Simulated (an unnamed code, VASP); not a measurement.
# Cross-check of PbS (Galena) between VASP and the unnamed code

Wanted: the spread between two codes on one cell, functional and k mesh. The cell is taken from a series of runs on this material, whose earlier steps may have relaxed, scaled, displaced or heated it; both programs get it as it stands.

Main program and level: unnamed code; plane waves, with VASP 6.6.1 beside it; LDA.

**1. The structure**

Symmetry: I4/mmm, No. 139, tetragonal system. The conventional cell has a = 4.138 Å, b = 4.138 Å, c = 5.788 Å, α = 90.00°, β = 90.00°, γ = 90.00°. Nearest to S lie 6 Pb at 2.89 to 2.93 Å. Nearest to Pb lie 6 S at 2.89 to 2.93 Å. Farther neighbours and most contacts between anions are not listed.

Coordinates:

```
S Pb
1.0
     0.00000    2.92579    2.89392
     2.92579    0.00000    2.89392
     2.92579    2.92579    0.00000
S Pb
1 1
Direct
  0.50000 0.50000 0.50000
  0.00000 0.00000 0.00000
```

**2. VASP: zone-centre phonons, LDA, pair 1**

Second derivatives magnify differences that forces hide, and they need a tight electronic threshold.

Lines of VASP's logs that name or quote its potential files are left out.

Contents of INCAR:

```
SYSTEM = PbS
PREC = Accurate
ENCUT = 500
EDIFF = 1E-08
NELM = 120
ISMEAR = 0
SIGMA = 0.01
LREAL = .FALSE.
ALGO = Normal
GGA = CA
NBANDS = 16
LORBIT = 11
LWAVE = .FALSE.
LCHARG = .FALSE.
ISIF = 2
IBRION = 8
LASPH = .TRUE.
GGA_COMPAT = .FALSE.
KPAR = 2
```

Contents of POSCAR:

```
PbS
1.0
    0.0000000000      2.9257905374      2.8939150565
    2.9257905374      0.0000000000      2.8939150565
    2.9257905374      2.9257905374      0.0000000000
S Pb
1 1
Direct
    0.5000000000      0.5000000000      0.5000000000
    0.0000000000      0.0000000000      0.0000000000
```

Contents of KPOINTS:

```
Automatic mesh
0
Gamma
12 12 12
0 0 0
```

Potentials, in the order of the species: S and Pb_d (LDA family, release 64).

The run is started by

```console
$ mpirun -np 2 vasp_std
```

Numbers of over 12 decimals in the logs are rounded to 6 here.

The program printed:

```text
[banner, memory and clock lines left out]
running    2 mpi-ranks, on    1 nodes
 distrk:  each k-point on    1 cores,    2 groups
 distr:  one band on    1 cores,    1 groups

 POSCAR found type information on POSCAR S Pb
 POSCAR found :  2 types and       2 ions
 LDA part: xc-table for (Slater(with rela. corr.)+CA(PZ))
 , standard interpolation
 POSCAR, INCAR and KPOINTS ok, starting setup
 FFT: planning ... GRIDC
 FFT: planning ... GRID_SOFT
 FFT: planning ... GRID
 WAVECAR not read
 entering main loop
       N       E                     dE             d eps       ncg     rms          rms(c)
DAV:   1     0.154885624879E+03    0.15489E+03   -0.96235E+03  5224   0.129E+03
DAV:   2     0.507250229974E+00   -0.15438E+03   -0.14956E+03  5704   0.331E+02
DAV:   3    -0.101687843665E+02   -0.10676E+02   -0.10586E+02  6800   0.895E+01
DAV:   4    -0.104056428796E+02   -0.23686E+00   -0.23677E+00  6568   0.156E+01
DAV:   5    -0.104156207273E+02   -0.99778E-02   -0.99774E-02  7784   0.288E+00    0.492E+00
DAV:   6    -0.100069753102E+02    0.40865E+00   -0.12226E+00  8480   0.823E+00    0.346E+00
DAV:   7    -0.999867641673E+01    0.82989E-02   -0.10476E-01  6920   0.175E+00    0.182E+00
DAV:   8    -0.999548628076E+01    0.31901E-02   -0.10881E-02  6944   0.110E+00    0.128E-01
DAV:   9    -0.999513840179E+01    0.34788E-03   -0.22361E-03  8464   0.390E-01    0.692E-02
DAV:  10    -0.999515396239E+01   -0.15561E-04   -0.14902E-04  6392   0.830E-02    0.290E-02
DAV:  11    -0.999515360830E+01    0.35409E-06   -0.10533E-05  7376   0.330E-02    0.980E-03
DAV:  12    -0.999515321636E+01    0.39194E-06   -0.16035E-06  7088   0.215E-02    0.364E-03
DAV:  13    -0.999515318064E+01    0.35724E-07   -0.35068E-07  7000   0.326E-03    0.259E-03
DAV:  14    -0.999515318224E+01   -0.16000E-08   -0.10938E-08  5816   0.760E-04
   1 F= -.99951532E+01 E0= -.99951403E+01  d E =-.258345E-04
 Linear response reoptimize wavefunctions to high precision
DAV:   1    -0.999515318237E+01   -0.13665E-09   -0.15491E-09  5248   0.287E-04
DAV:   2    -0.999515318238E+01   -0.36380E-11   -0.24047E-10  4320   0.146E-04
 Linear response DOF=           4
 Linear response progress:
  Degree of freedom:   1/  4
       N       E                     dE             d eps       ncg     rms          rms(c)
RMM:   1    -0.109693122395E+00   -0.10969E+00   -0.50983E-03 19005   0.164E+00
RMM:   2    -0.105204317172E+00    0.44888E-02   -0.24218E-03 15799   0.489E-01    0.131E-01
RMM:   3    -0.105863933781E+00   -0.65962E-03   -0.78765E-04 16396   0.215E-01    0.359E-02
RMM:   4    -0.106250354717E+00   -0.38642E-03   -0.13375E-04 15752   0.846E-02    0.133E-02
RMM:   5    -0.106339798452E+00   -0.89444E-04   -0.20429E-05 16802   0.341E-02    0.107E-02
RMM:   6    -0.106329013574E+00    0.10785E-04   -0.27666E-06 16726   0.111E-02    0.293E-03
RMM:   7    -0.106338699143E+00   -0.96856E-05   -0.27114E-07 16331   0.389E-03    0.141E-03
RMM:   8    -0.106337047320E+00    0.16518E-05   -0.39770E-08 16782   0.138E-03    0.482E-04
RMM:   9    -0.106336937527E+00    0.10979E-06   -0.81487E-09 17301   0.636E-04    0.115E-04
RMM:  10    -0.106337001001E+00   -0.63474E-07   -0.94437E-11 17371   0.258E-04    0.139E-05
RMM:  11    -0.106336907112E+00    0.93889E-07    0.76561E-09 17669   0.113E-04    0.189E-06
RMM:  12    -0.106336907634E+00   -0.52206E-09   -0.21448E-08 17911   0.598E-05    0.953E-07
 first order change of Fermi-energy  -0.21096E-03
 force on displaced ion       1 direction 1 :  -0.677   0.000   0.000
 Linear response progress:
  Degree of freedom:   2/  4
       N       E                     dE             d eps       ncg     rms          rms(c)
RMM:   1    -0.109690377164E+00   -0.10969E+00   -0.27113E-03 11022   0.166E+00
RMM:   2    -0.105265028562E+00    0.44253E-02   -0.21703E-03  9195   0.501E-01    0.137E-01
RMM:   3    -0.105977265965E+00   -0.71224E-03   -0.80605E-04  9507   0.213E-01    0.385E-02
RMM:   4    -0.106374867885E+00   -0.39760E-03   -0.13669E-04  9143   0.870E-02    0.131E-02
RMM:   5    -0.106465165165E+00   -0.90297E-04   -0.20215E-05  9720   0.343E-02    0.106E-02
RMM:   6    -0.106453592187E+00    0.11573E-04   -0.29092E-06  9629   0.118E-02    0.296E-03
RMM:   7    -0.106464470691E+00   -0.10879E-04   -0.30771E-07  9371   0.405E-03    0.156E-03
RMM:   8    -0.106462878626E+00    0.15921E-05   -0.59015E-08  9784   0.144E-03    0.553E-04
RMM:   9    -0.106462493142E+00    0.38548E-06   -0.25740E-08 10075   0.664E-04    0.114E-04
RMM:  10    -0.106462560440E+00   -0.67298E-07   -0.14322E-08 10094   0.263E-04    0.162E-05
RMM:  11    -0.106462463556E+00    0.96884E-07   -0.19066E-08 10214   0.112E-04    0.380E-06
RMM:  12    -0.106462458430E+00    0.51259E-08   -0.24690E-08 10297   0.598E-05    0.103E-06
 first order change of Fermi-energy   0.43376E-03
 force on displaced ion       1 direction 3 :   0.000   0.000  -1.024
 Linear response progress:
  Degree of freedom:   3/  4
       N       E                     dE             d eps       ncg     rms          rms(c)
RMM:   1    -0.331729540220E+00   -0.33173E+00   -0.21323E-01 12419   0.516E+00
RMM:   2    -0.333414630384E+00   -0.16851E-02   -0.10752E-02 14323   0.991E-01    0.587E-02
RMM:   3    -0.333320855815E+00    0.93775E-04   -0.11813E-03 16147   0.268E-01    0.338E-02
RMM:   4    -0.332882031574E+00    0.43882E-03   -0.10660E-04 15646   0.924E-02    0.468E-03
RMM:   5    -0.332927599091E+00   -0.45568E-04   -0.15757E-05 16206   0.323E-02    0.317E-03
RMM:   6    -0.332943767813E+00   -0.16169E-04   -0.29591E-06 16177   0.137E-02    0.792E-04
RMM:   7    -0.332941883296E+00    0.18845E-05   -0.48631E-07 16336   0.494E-03    0.582E-04
RMM:   8    -0.332943835353E+00   -0.19521E-05   -0.10825E-07 15974   0.193E-03    0.664E-05
RMM:   9    -0.332942845561E+00    0.98979E-06   -0.32967E-08 16418   0.783E-04    0.292E-05
RMM:  10    -0.332942646262E+00    0.19930E-06   -0.14525E-08 16657   0.365E-04    0.165E-05
RMM:  11    -0.332942659622E+00   -0.13360E-07   -0.78164E-09 16988   0.216E-04    0.232E-06
RMM:  12    -0.332942647291E+00    0.12331E-07   -0.47231E-09 17222   0.145E-04    0.166E-06
RMM:  13    -0.332942618718E+00    0.28573E-07   -0.47841E-09 17343   0.113E-04    0.979E-07
RMM:  14    -0.332942627294E+00   -0.85763E-08   -0.65375E-09 15855   0.960E-05    0.502E-07
 first order change of Fermi-energy   0.24276E-03
 force on displaced ion       2 direction 1 :  -0.671   0.000   0.000
 Linear response progress:
  Degree of freedom:   4/  4
       N       E                     dE             d eps       ncg     rms          rms(c)
RMM:   1    -0.331890795038E+00   -0.33189E+00   -0.21319E-01  7230   0.515E+00
RMM:   2    -0.333442360498E+00   -0.15516E-02   -0.10998E-02  8307   0.995E-01    0.644E-02
RMM:   3    -0.333307331648E+00    0.13503E-03   -0.11997E-03  9321   0.271E-01    0.370E-02
RMM:   4    -0.332838661596E+00    0.46867E-03   -0.11973E-04  9011   0.959E-02    0.510E-03
RMM:   5    -0.332890159714E+00   -0.51498E-04   -0.17213E-05  9317   0.336E-02    0.353E-03
RMM:   6    -0.332903165171E+00   -0.13005E-04   -0.32232E-06  9328   0.141E-02    0.812E-04
RMM:   7    -0.332900558280E+00    0.26069E-05   -0.47612E-07  9431   0.497E-03    0.581E-04
RMM:   8    -0.332902427657E+00   -0.18694E-05   -0.84783E-08  9212   0.188E-03    0.802E-05
RMM:   9    -0.332901269744E+00    0.11579E-05   -0.29002E-08  9468   0.779E-04    0.361E-05
RMM:  10    -0.332901094080E+00    0.17566E-06   -0.60918E-09  9608   0.348E-04    0.128E-05
RMM:  11    -0.332901155010E+00   -0.60929E-07    0.85545E-09  9785   0.196E-04    0.441E-06
RMM:  12    -0.332901140666E+00    0.14343E-07   -0.86165E-09  9925   0.129E-04    0.321E-06
RMM:  13    -0.332901112916E+00    0.27751E-07    0.13236E-08 10086   0.999E-05    0.110E-06
RMM:  14    -0.332901099443E+00    0.13472E-07    0.39243E-09  9960   0.837E-05    0.350E-07
RMM:  15    -0.332901101401E+00   -0.19575E-08    0.44064E-09  8573   0.750E-05    0.159E-07
 first order change of Fermi-energy  -0.25320E-03
 force on displaced ion       2 direction 3 :   0.000   0.000  -1.020
 Linear response finished
```

From OUTCAR (step 2):

```text
ion  position               nearest neighbor table
   1  0.500  0.500  0.500-   2 2.89   2 2.89   2 2.93   2 2.93   2 2.93   2 2.93
   2  0.000  0.000  0.000-   1 2.89   1 2.89   1 2.93   1 2.93   1 2.93   1 2.93

  LATTYP: Found a body centered tetragonal cell.
 ALAT       =     4.1376926587
 C/A-ratio  =     1.3988061924

 Subroutine GETGRP returns: Found 16 space group operations
 (whereof 16 operations were pure point group operations)

The static configuration has the point symmetry D_4h.

 Found    163 irreducible k-points:

   k-points           NKPTS =    163   k-points in BZ     NKDIM =    163   number of bands    NBANDS=     16

   dimension x,y,z NGX =    30 NGY =   30 NGZ =   30
   dimension x,y,z NGXF=    60 NGYF=   60 NGZF=   60

   ENCUT  =  500.0 eV  36.75 Ry    6.06 a.u.   7.50  7.50  7.54*2*pi/ulx,y,z

   NELECT =      20.0000    total number of electrons

 k-points in reciprocal lattice and weights: Automatic mesh
   0.00000000  0.00000000  0.00000000       0.001
   0.08333333  0.00000000  0.00000000       0.005
   0.16666667 -0.00000000  0.00000000       0.005
   0.25000000  0.00000000  0.00000000       0.005
   0.33333333  0.00000000  0.00000000       0.005
   0.41666667  0.00000000  0.00000000       0.005
   0.50000000  0.00000000  0.00000000       0.002
   0.08333333  0.08333333  0.00000000       0.001
   0.16666667  0.08333333  0.00000000       0.005
[...]
-0.33333333  0.16666667  0.50000000       0.002
  -0.25000000  0.25000000  0.50000000       0.001

 average (electrostatic) potential at core
       1 -85.5979       2 -91.0356

  Total        0.0126048      0.0126048      0.5396462      0.0000000     -0.0000000     -0.0000000
  in kB        0.4076093      0.4076093     17.4508863      0.0000000     -0.0000000     -0.0000000
  external PRESSURE =       6.0887016 kB  Pullay stress =       0.0000000 kB

  energy-cutoff  :      500.00
  volume of cell :       49.55
      direct lattice vectors                 reciprocal lattice vectors
     0.000000000  2.925790537  2.893915057    -0.170893984  0.170893984  0.172776322
     2.925790537  0.000000000  2.893915057     0.170893984 -0.170893984  0.172776322
     2.925790537  2.925790537  0.000000000     0.170893984  0.170893984 -0.172776322

 POSITION                                       TOTAL-FORCE (eV/Angst)
 -----------------------------------------------------------------------------------
      2.92579      2.92579      2.89392        -0.000000      0.000000      0.000000
      0.00000      0.00000      0.00000         0.000000     -0.000000     -0.000000
 -----------------------------------------------------------------------------------
    total drift:                               -0.000000      0.000000      0.000000

 Eigenvectors and eigenvalues of the dynamical matrix
 ----------------------------------------------------

   1 f  =    3.001287 THz    18.857642 2PiTHz  100.112155 cm-1    12.412320 meV
             X         Y         Z           dx          dy          dz
      2.925791  2.925791  2.893915     0.000000   -0.000000   -0.930806
      0.000000  0.000000  0.000000     0.000000    0.000000    0.365515

   2 f  =    2.440063 THz    15.331368 2PiTHz   81.391740 cm-1    10.091285 meV
             X         Y         Z           dx          dy          dz
      2.925791  2.925791  2.893915     0.000000   -0.931193    0.000000
      0.000000  0.000000  0.000000     0.000000    0.364526   -0.000000

   3 f  =    2.440063 THz    15.331368 2PiTHz   81.391740 cm-1    10.091285 meV
             X         Y         Z           dx          dy          dz
      2.925791  2.925791  2.893915     0.931193    0.000000   -0.000000
      0.000000  0.000000  0.000000    -0.364526    0.000000    0.000000

   4 f/i=    0.001839 THz     0.011554 2PiTHz    0.061341 cm-1     0.007605 meV
             X         Y         Z           dx          dy          dz
      2.925791  2.925791  2.893915     0.000000   -0.000000    0.365515
      0.000000  0.000000  0.000000     0.000000   -0.000000    0.930806

   5 f/i=    0.004087 THz     0.025681 2PiTHz    0.136336 cm-1     0.016904 meV
             X         Y         Z           dx          dy          dz
      2.925791  2.925791  2.893915     0.059267   -0.359675   -0.000000
      0.000000  0.000000  0.000000     0.151401   -0.918803   -0.000000

   6 f/i=    0.004087 THz     0.025681 2PiTHz    0.136336 cm-1     0.016904 meV
             X         Y         Z           dx          dy          dz
      2.925791  2.925791  2.893915     0.359675    0.059267    0.000000
      0.000000  0.000000  0.000000     0.918803    0.151401    0.000000

 ELASTIC MODULI CONTR FROM IONIC RELAXATION (kBar)
 Direction    XX          YY          ZZ          XY          YZ          ZX
 --------------------------------------------------------------------------------
 XX           0.0000      0.0000      0.0000      0.0000      0.0000      0.0000
 YY           0.0000      0.0000      0.0000      0.0000      0.0000      0.0000
 ZZ           0.0000      0.0000      0.0000      0.0000      0.0000      0.0000
 XY           0.0000      0.0000      0.0000      0.0000      0.0000      0.0000
 YZ           0.0000      0.0000      0.0000      0.0000      0.0000      0.0000
 ZX           0.0000      0.0000      0.0000      0.0000      0.0000      0.0000
 --------------------------------------------------------------------------------
```

[end of part 1 of 2]

[Lines on the potential files, build, host, timing and source positions are cut from VASP's logs without a mark.]

[Logs are printed without paths, hosts, clocks, repeated set-up lines and the standing remarks that a program may print on its own settings, such as how far it seeks lower states.]

[Hosts, paths, dates, database ids (printed as entryN), source tags and the programs' standing remarks are cut or masked in the printed files.]

[VASP runs that did not converge can be left out without a line of their own.]
